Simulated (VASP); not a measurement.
**MnAs: structure and properties in VASP**

Aim: relax MnAs with PBE + D3(BJ) + U, compute its properties on that cell and hold them against experiment. The steps: magnetic order: ferromagnetic, magnetic order: antiferromagnetic within the cell, magnetic order: antiferromagnetic, q = (0, 0, 1/2), magnetic order: antiferromagnetic, q = (1/2, 1/2, 1/2), magnetic order: antiferromagnetic, q = (1/2, 1/2, 0), the orders side by side, full relaxation (PBE + D3(BJ) + U), second relaxation, single point with fields (PBE + D3(BJ) + U), bands along the symmetry lines (PBE + D3(BJ) + U), total and projected DOS (PBE + D3(BJ) + U), independent-particle dielectric function (PBE + D3(BJ) + U) and electric field gradients (PBE + D3(BJ) + U). The start is a cell from a database of measured crystal structures.

Method: PBE with D3(BJ), DFT+U (Mn d 3 eV), spin-polarised from a ferromagnetic start; plane waves and PAW (Mn_pv, As), in the first sound run; inputs show where later runs differ, in VASP 6.6.1.

**Measured values to reproduce.**

For MnAs, hexagonal NiAs-type (alpha) (phase-pure powder from solid-state synthesis, 298 K), “Local Symmetry Deviation from the Average Structure of MnAs Revealed by Pair Distribution Function” (2024, pmc:11337163) gives, by synchrotron powder XRD, Rietveld: lattice constant a (a of hexagonal cell) 3.72132 ± 3e-05 Å [room-temperature average structure; PDF shows local orthorhombic distortion]; lattice constant c (c of hexagonal cell) 5.70548 ± 2e-05 Å [room-temperature average structure; PDF shows local orthorhombic distortion].

For MnAs, hexagonal NiAs-type (stoichiometric single crystal from earlier work, 0 K), “Tunable Second-Order Structural Transition in As-Deficient MnAs” (2024, arxiv:2408.07781) quotes earlier work: moment of Mn (saturation moment per Mn at 0 K, earlier single crystal) 3.4 ± 0.03 μB [literature value quoted from ref. [15]; 0 K value is necessarily extrapolated].

The database entry behind the starting cell differs from later determinations by our own check (0.1 to 0.3 % short, probably kX units), so it need not match the best structure at ambient conditions.

## (1) The structure

Symmetry: P6_3/mmc, No. 194, hexagonal system. Conventional cell: a = 3.710 Å, b = 3.710 Å, c = 5.691 Å, α = 90.00°, β = 90.00°, γ = 120.00°. Nearest to Mn lie 6 As at 2.57 Å and 2 Mn at 2.85 Å. Nearest to As lie 6 Mn at 2.57 Å. Farther neighbours are not listed.

Coordinates:

```cif
data_structure
_symmetry_space_group_name_H-M 'P 1'
_symmetry_Int_Tables_number 1
_cell_length_a 3.7100
_cell_length_b 3.7100
_cell_length_c 5.6910
_cell_angle_alpha 90.000
_cell_angle_beta 90.000
_cell_angle_gamma 120.000
_cell_volume 67.84
loop_
_atom_site_label
_atom_site_type_symbol
_atom_site_fract_x
_atom_site_fract_y
_atom_site_fract_z
_atom_site_occupancy
Mn1 Mn 0.00000 0.00000 0.00000 1
Mn2 Mn 0.00000 0.00000 0.50000 1
As3 As 0.33333 0.66667 0.25000 1
As4 As 0.66667 0.33333 0.75000 1
```

## (2) Magnetic order: ferromagnetic

The properties of a magnet depend on its order, so a few collinear patterns are compared first on the cell as listed, beginning with all moments parallel. PBE, the usual starting point, adds the gradient of the density. A dispersion term adds the long-range attraction that semilocal functionals lack. D3 with Becke-Johnson damping keeps a finite attraction at short range. A Hubbard U penalises fractional filling of the localised shell, which semilocal functionals favour.

File INCAR:

```
SYSTEM = MnAs
PREC = Accurate
ENCUT = 400
EDIFF = 1E-06
NELM = 100
ISMEAR = 0
SIGMA = 0.05
LREAL = .FALSE.
ALGO = Normal
GGA = PE
IVDW = 12
NBANDS = 31
ISPIN = 2
MAGMOM = 4 4 0 0
LDAU = .TRUE.
LDAUTYPE = 2
LDAUL = 2 -1
LDAUU = 3 0
LDAUJ = 0 0
LDAUPRINT = 1
LASPH = .TRUE.
LMAXMIX = 4
LORBIT = 11
LWAVE = .FALSE.
LCHARG = .FALSE.
KPAR = 8
ISIF = 2
```

File POSCAR:

```
MnAs
1.0
    3.7100000000      0.0000000000      0.0000000000
   -1.8550000000      3.2129542480      0.0000000000
    0.0000000000      0.0000000000      5.6910000000
Mn As
2 2
Direct
    0.0000000000      0.0000000000      0.0000000000
    0.0000000000      0.0000000000      0.5000000000
    0.3333333333      0.6666666667      0.2500000000
    0.6666666667      0.3333333333      0.7500000000
```

File KPOINTS:

```
Automatic mesh
0
Gamma
7 7 4
0 0 0
```

The projector-augmented-wave data sets are Mn_pv and As (PBE family, release 64).

Command:

```sh
> mpirun -np 8 vasp_std
```

Output:

```text
[banner, memory and clock lines left out]
running    8 mpi-ranks, on    1 nodes
 distrk:  each k-point on    1 cores,    8 groups
 distr:  one band on    1 cores,    1 groups

 POSCAR found type information on POSCAR MnAs
 POSCAR found :  2 types and       4 ions
|                                                                             |
|           W    W    AA    RRRRR   N    N  II  N    N   GGGG   !!!           |
|           W    W   A  A   R    R  NN   N  II  NN   N  G    G  !!!           |
|           W    W  A    A  R    R  N N  N  II  N N  N  G       !!!           |
|           W WW W  AAAAAA  RRRRR   N  N N  II  N  N N  G  GGG   !            |
|           WW  WW  A    A  R   R   N   NN  II  N   NN  G    G                |
|           W    W  A    A  R    R  N    N  II  N    N   GGGG   !!!           |
|                                                                             |
|     For optimal performance we recommend to set                             |
|       NCORE = 2 up to number-of-cores-per-socket                            |
|     NCORE specifies how many cores store one orbital (NPAR=cpu/NCORE).      |
|     This setting can greatly improve the performance of VASP for DFT.       |
|     The default, NCORE=1 might be grossly inefficient on modern             |
|     multi-core architectures or massively parallel machines. Do your        |
|     Unfortunately you need to use the default for GW and RPA                |
|     calculations (for HF NCORE is supported but not extensively tested      |
|     yet).                                                                   |
|                                                                             |

 LDA part: xc-table for (Slater+PW92), standard interpolation
 POSCAR, INCAR and KPOINTS ok, starting setup
 FFT: planning ... GRIDC
 FFT: planning ... GRID_SOFT
 FFT: planning ... GRID
 WAVECAR not read
 entering main loop
       N       E                     dE             d eps       ncg     rms          rms(c)
DAV:   1     0.310431377396E+03    0.31043E+03   -0.16970E+04  3232   0.105E+03
DAV:   2    -0.847444421388E+01   -0.31891E+03   -0.30240E+03  3053   0.326E+02
DAV:   3    -0.253144739068E+02   -0.16840E+02   -0.16579E+02  3545   0.841E+01
DAV:   4    -0.255569602109E+02   -0.24249E+00   -0.24232E+00  3165   0.101E+01
DAV:   5    -0.255602002684E+02   -0.32401E-02   -0.32400E-02  3516   0.124E+00    0.162E+01
DAV:   6    -0.254231620043E+02    0.13704E+00   -0.17836E+01  3270   0.470E+01    0.186E+01
DAV:   7    -0.246062548619E+02    0.81691E+00   -0.42313E+00  3221   0.234E+01    0.735E+00
DAV:   8    -0.246790239129E+02   -0.72769E-01   -0.27076E-01  3375   0.377E+00    0.433E+00
DAV:   9    -0.246488047540E+02    0.30219E-01   -0.68088E-02  3416   0.234E+00    0.166E+00
DAV:  10    -0.246734644503E+02   -0.24660E-01   -0.22348E-02  3257   0.139E+00    0.674E-01
DAV:  11    -0.246775600256E+02   -0.40956E-02   -0.45256E-03  3478   0.530E-01    0.159E-01
DAV:  12    -0.246777936069E+02   -0.23358E-03   -0.83497E-04  3130   0.199E-01    0.740E-02
DAV:  13    -0.246778383198E+02   -0.44713E-04   -0.76877E-05  3624   0.595E-02    0.447E-02
DAV:  14    -0.246778459846E+02   -0.76648E-05   -0.14851E-05  3214   0.317E-02    0.274E-02
DAV:  15    -0.246778496083E+02   -0.36237E-05   -0.47127E-06  3021   0.183E-02    0.556E-03
DAV:  16    -0.246778493060E+02    0.30228E-06   -0.14110E-06  2107   0.785E-03
   1 F= -.26162159E+02 E0= -.26161442E+02  d E =-.143357E-02  mag=     7.7023
```

Elapsed: 16 s, on 8 MPI ranks of AMD EPYC 7R43, shared host; peak memory 1.5 GiB.

Lines that name or quote the potential files are left out of all logs, and their timing lines are given in words.

From OUTCAR (step 2):

```text
ion  position               nearest neighbor table
   1  0.000  0.000  0.000-   3 2.57   4 2.57   3 2.57   4 2.57   4 2.57   3 2.57   2 2.85   2 2.85

  LATTYP: Found a hexagonal cell.
 ALAT       =     3.7100000000
 C/A-ratio  =     1.5339622642

 Subroutine GETGRP returns: Found 24 space group operations
 (whereof 12 operations were pure point group operations)

The static configuration has the point symmetry D_3d.
 The point group associated with its full space group is D_6h.

 Found     24 irreducible k-points:

   k-points           NKPTS =     24   k-points in BZ     NKDIM =     24   number of bands    NBANDS=     31

   dimension x,y,z NGX =    24 NGY =   24 NGZ =   40
   dimension x,y,z NGXF=    48 NGYF=   48 NGZF=   80

   ENCUT  =  400.0 eV  29.40 Ry    5.42 a.u.   6.05  6.05  9.28*2*pi/ulx,y,z

   NELECT =      36.0000    total number of electrons

 k-points in reciprocal lattice and weights: Automatic mesh
   0.00000000  0.00000000  0.00000000       0.005
   0.14285714  0.00000000  0.00000000       0.031
   0.28571429  0.00000000  0.00000000       0.031
   0.42857143  0.00000000  0.00000000       0.031
   0.14285714  0.14285714  0.00000000       0.031
   0.28571429  0.14285714  0.00000000       0.061
   0.42857143  0.14285714  0.00000000       0.031
   0.28571429  0.28571429  0.00000000       0.031
   0.00000000  0.00000000  0.25000000       0.010
[...]
0.42857143  0.14285714  0.50000000       0.031
   0.28571429  0.28571429  0.50000000       0.031

atom =   1  type =  1  l = 2

 onsite density matrix

spin component  1

  0.8961 -0.0000  0.0000  0.0258 -0.0000
 -0.0000  0.8767 -0.0000  0.0000  0.0258
  0.0000 -0.0000  0.9123 -0.0000 -0.0000
  0.0258  0.0000 -0.0000  0.8767  0.0000
 -0.0000  0.0258 -0.0000  0.0000  0.8961

spin component  2

  0.0905 -0.0000 -0.0000 -0.0665  0.0000
 -0.0000  0.1328  0.0000 -0.0000 -0.0665
 -0.0000  0.0000  0.0957  0.0000 -0.0000
 -0.0665 -0.0000  0.0000  0.1328 -0.0000
  0.0000 -0.0665 -0.0000 -0.0000  0.0905

 occupancies and eigenvectors

  o =  0.0419  v =  0.0000  0.0000  0.0000  0.0000  0.0000  0.0000  0.5902  0.0000  0.0000  0.8072      0.0000  0.0000  0.0000  0.0000  0.0000  0.0000  0.0000  0.0000  0.0000  0.0000
  o =  0.0419  v =  0.0000  0.0000  0.0000  0.0000  0.0000  0.8072 -0.0000 -0.0000  0.5902 -0.0000      0.0000  0.0000  0.0000  0.0000  0.0000  0.0000  0.0000  0.0000  0.0000  0.0000
  o =  0.0957  v =  0.0000  0.0000  0.0000  0.0000  0.0000  0.0000 -0.0000  1.0000 -0.0000 -0.0000      0.0000  0.0000  0.0000  0.0000  0.0000  0.0000  0.0000  0.0000  0.0000  0.0000
  o =  0.1815  v =  0.0000  0.0000  0.0000  0.0000  0.0000 -0.0000  0.8072  0.0000  0.0000 -0.5902      0.0000  0.0000  0.0000  0.0000  0.0000  0.0000  0.0000  0.0000  0.0000  0.0000
  o =  0.1815  v =  0.0000  0.0000  0.0000  0.0000  0.0000 -0.5902 -0.0000  0.0000  0.8072  0.0000      0.0000  0.0000  0.0000  0.0000  0.0000  0.0000  0.0000  0.0000  0.0000  0.0000
  o =  0.8588  v =  0.0000  0.8221 -0.0000 -0.0000 -0.5694  0.0000  0.0000  0.0000  0.0000  0.0000      0.0000  0.0000  0.0000  0.0000  0.0000  0.0000  0.0000  0.0000  0.0000  0.0000
  o =  0.8588  v = -0.5694  0.0000 -0.0000  0.8221 -0.0000  0.0000  0.0000  0.0000  0.0000  0.0000      0.0000  0.0000  0.0000  0.0000  0.0000  0.0000  0.0000  0.0000  0.0000  0.0000
  o =  0.9123  v =  0.0000 -0.0000 -1.0000  0.0000 -0.0000  0.0000  0.0000  0.0000  0.0000  0.0000      0.0000  0.0000  0.0000  0.0000  0.0000  0.0000  0.0000  0.0000  0.0000  0.0000
  o =  0.9139  v =  0.0000 -0.5694  0.0000  0.0000 -0.8221  0.0000  0.0000  0.0000  0.0000  0.0000      0.0000  0.0000  0.0000  0.0000  0.0000  0.0000  0.0000  0.0000  0.0000  0.0000
  o =  0.9139  v =  0.8221  0.0000 -0.0000  0.5694  0.0000  0.0000  0.0000  0.0000  0.0000  0.0000      0.0000  0.0000  0.0000  0.0000  0.0000  0.0000  0.0000  0.0000  0.0000  0.0000

atom =   2  type =  1  l = 2

 onsite density matrix

spin component  1

  0.8961  0.0000  0.0000 -0.0258 -0.0000
  0.0000  0.8767  0.0000  0.0000 -0.0258
  0.0000  0.0000  0.9123 -0.0000 -0.0000
 -0.0258  0.0000 -0.0000  0.8767 -0.0000
 -0.0000 -0.0258 -0.0000 -0.0000  0.8961

spin component  2

  0.0905  0.0000  0.0000  0.0665  0.0000
  0.0000  0.1328 -0.0000 -0.0000  0.0665
  0.0000 -0.0000  0.0957  0.0000 -0.0000
  0.0665 -0.0000  0.0000  0.1328  0.0000
  0.0000  0.0665 -0.0000  0.0000  0.0905

 occupancies and eigenvectors

  o =  0.0419  v =  0.0000  0.0000  0.0000  0.0000  0.0000  0.0000 -0.5902  0.0000 -0.0000  0.8072      0.0000  0.0000  0.0000  0.0000  0.0000  0.0000  0.0000  0.0000  0.0000  0.0000
  o =  0.0419  v =  0.0000  0.0000  0.0000  0.0000  0.0000  0.8072  0.0000 -0.0000 -0.5902 -0.0000      0.0000  0.0000  0.0000  0.0000  0.0000  0.0000  0.0000  0.0000  0.0000  0.0000
  o =  0.0957  v =  0.0000  0.0000  0.0000  0.0000  0.0000  0.0000 -0.0000 -1.0000  0.0000  0.0000      0.0000  0.0000  0.0000  0.0000  0.0000  0.0000  0.0000  0.0000  0.0000  0.0000
  o =  0.1815  v =  0.0000  0.0000  0.0000  0.0000  0.0000  0.0000 -0.8072  0.0000  0.0000 -0.5902      0.0000  0.0000  0.0000  0.0000  0.0000  0.0000  0.0000  0.0000  0.0000  0.0000
  o =  0.1815  v =  0.0000  0.0000  0.0000  0.0000  0.0000 -0.5902 -0.0000 -0.0000 -0.8072 -0.0000      0.0000  0.0000  0.0000  0.0000  0.0000  0.0000  0.0000  0.0000  0.0000  0.0000
  o =  0.8588  v = -0.0000 -0.8221 -0.0000 -0.0000 -0.5694  0.0000  0.0000  0.0000  0.0000  0.0000      0.0000  0.0000  0.0000  0.0000  0.0000  0.0000  0.0000  0.0000  0.0000  0.0000
  o =  0.8588  v =  0.5694 -0.0000 -0.0000  0.8221 -0.0000  0.0000  0.0000  0.0000  0.0000  0.0000      0.0000  0.0000  0.0000  0.0000  0.0000  0.0000  0.0000  0.0000  0.0000  0.0000
  o =  0.9123  v = -0.0000 -0.0000  1.0000  0.0000  0.0000  0.0000  0.0000  0.0000  0.0000  0.0000      0.0000  0.0000  0.0000  0.0000  0.0000  0.0000  0.0000  0.0000  0.0000  0.0000
  o =  0.9139  v = -0.0000  0.5694  0.0000  0.0000 -0.8221  0.0000  0.0000  0.0000  0.0000  0.0000      0.0000  0.0000  0.0000  0.0000  0.0000  0.0000  0.0000  0.0000  0.0000  0.0000
  o =  0.9139  v =  0.8221  0.0000  0.0000 -0.5694 -0.0000  0.0000  0.0000  0.0000  0.0000  0.0000      0.0000  0.0000  0.0000  0.0000  0.0000  0.0000  0.0000  0.0000  0.0000  0.0000

 average (electrostatic) potential at core
       1 -68.2176       2 -68.2176       3 -47.5743       4 -47.5743

 E-fermi :   7.1269

 spin component 1
 k-point     1 :       0.0000    0.0000    0.0000
  band No.  band energies     occupation
    ...
     15       2.6790      1.00000
     16       2.6790      1.00000
     17       3.4085      1.00000
     18       3.4085      1.00000
     19       4.7465      1.00000
     20       7.5498      0.00000
     21       7.5498      0.00000
     22       8.5507      0.00000
     23       9.2862      0.00000
     24       9.2862      0.00000
    ...

 k-point     2 :       0.1429    0.0000    0.0000
  band No.  band energies     occupation
    ...
     17       3.3340      1.00000
     18       3.4021      1.00000
     19       4.7101      1.00000
     20       5.9956      1.00000
     21       6.9535      1.00000
     22       7.9732      0.00000
     23       8.6968      0.00000
     24       9.3859      0.00000
     25      11.8179      0.00000
     26      13.1149      0.00000
    ...

 k-point     3 :       0.2857    0.0000    0.0000
  band No.  band energies     occupation
    ...
     18       3.3885      1.00000
     19       4.2362      1.00000
     20       4.5606      1.00000
     21       5.8607      1.00000
     22       6.3712      1.00000
     23       8.4112      0.00000
     24       9.5245      0.00000
     25      11.4865      0.00000
     26      12.6188      0.00000
     27      12.6449      0.00000
    ...

 k-point     4 :       0.4286    0.0000    0.0000
  band No.  band energies     occupation
    ...
     18       3.3795      1.00000
     19       3.4876      1.00000
     20       4.0576      1.00000
     21       4.9986      1.00000
     22       5.2539      1.00000
     23       7.3816      0.00000
     24       9.6048      0.00000
     25      11.2522      0.00000
     26      11.6892      0.00000
     27      12.5174      0.00000
    ...

 k-point     5 :       0.1429    0.1429    0.0000
  band No.  band energies     occupation
    ...
     17       3.2505      1.00000
     18       3.3865      1.00000
     19       4.6402      1.00000
     20       4.6711      1.00000
     21       5.5064      1.00000
     22       8.0899      0.00000
     23       8.1607      0.00000
     24       8.6469      0.00000
     25      12.4691      0.00000
     26      13.1967      0.00000
    ...

 k-point     6 :       0.2857    0.1429    0.0000
  band No.  band energies     occupation
    ...
     18       3.3784      1.00000
     19       3.5919      1.00000
     20       4.4403      1.00000
     21       4.5001      1.00000
     22       6.5249      1.00000
     23       7.7849      0.00000
     24       8.1340      0.00000
     25      10.9856      0.00000
     26      12.5938      0.00000
     27      13.6492      0.00000
    ...

 Edisp (eV)   -1.48431

  Total       2.18814     2.18814     2.80297     0.00000     0.00000     0.00000
  in kB      51.67947    51.67947    66.20058     0.00000     0.00000     0.00000
  external pressure =       56.52 kB  Pullay stress =        0.00 kB

  energy-cutoff  :      400.00
  volume of cell :       67.84
      direct lattice vectors                 reciprocal lattice vectors
     3.710000000  0.000000000  0.000000000     0.269541779  0.155620019  0.000000000
    -1.855000000  3.212954248  0.000000000     0.000000000  0.311240037  0.000000000
     0.000000000  0.000000000  5.691000000     0.000000000  0.000000000  0.175716043

 POSITION                                       TOTAL-FORCE (eV/Angst)
 -----------------------------------------------------------------------------------
      0.00000      0.00000      0.00000         0.000000      0.000000      0.000000
      0.00000      0.00000      2.84550         0.000000      0.000000      0.000000
     -0.00000      2.14197      1.42275        -0.000000      0.000000      0.000000
      1.85500      1.07098      4.26825         0.000000     -0.000000     -0.000000
 -----------------------------------------------------------------------------------
    total drift:                               -0.000000      0.000000      0.000000

  FREE ENERGIE OF THE ION-ELECTRON SYSTEM (eV)
  ---------------------------------------------------
  free  energy   TOTEN  =       -26.1621586175 eV

  energy  without entropy=      -26.1607250428  energy(sigma->0) =      -26.16144183

 total charge
# of ion       s       p       d       tot
------------------------------------------
    1        0.291   6.264   4.977  11.532
    2        0.291   6.264   4.977  11.532
    3        1.239   1.563   0.041   2.843
    4        1.239   1.563   0.041   2.843
--------------------------------------------------
tot          3.059  15.653  10.038  28.751

 magnetization (x)
# of ion       s       p       d       tot
------------------------------------------
    1        0.041   0.035   3.908   3.984
    2        0.041   0.035   3.908   3.984
    3        0.018  -0.211   0.010  -0.184
    4        0.018  -0.211   0.010  -0.184
--------------------------------------------------
tot          0.118  -0.352   7.834   7.600

[... 6 further parts left out ...]
```

The k-mesh is coarse for a metal. A U on the itinerant d states of such a compound is hard to justify; it moves the bands at the Fermi level and favours large moments. At this level the cell is under a pressure of 5.7 GPa, so at these settings it is away from equilibrium.

Numbers from this step:

| Item | Value |
| --- | --- |
| SCF cycles | 16 |
| electrons | 36 |
| bands | 31 |
| irreducible k-points | 24 |
| symmetry operations | 24 |
| free energy (TOTEN) | -26.16 eV |
| energy at zero smearing | -26.16 eV |
| Fermi energy | 7.127 eV |
| pressure | 5.652 GPa |
| moment of the cell, from the last line of the log | 7.702 μB |
| metallic | yes |

Spin moment in the PAW sphere by atom:

```csv
atom,spin moment in the PAW sphere (μB)
Mn1,3.98
Mn2,3.98
As3,-0.18
As4,-0.18
```

The run ends ferromagnetic with a largest moment of 3.98 μB, and the mesh shows no gap.

(Part 1 of 12 ends here.)

[Lines on the potential files, build, host, timing and source positions are cut from VASP's logs without a mark.]

[Logs are printed without paths, hosts, clocks, repeated set-up lines and the standing remarks that a program may print on its own settings, such as how far it seeks lower states.]

[Hosts, paths, dates, database ids (printed as entryN), source tags and the programs' standing remarks are cut or masked in the printed files.]

[A measured line is paired with the nearest computed mode of its activity, which favours agreement.]

[In band tables of VASP the shares of atoms and orbitals are scaled to a sum of 1 inside the atoms' spheres.]
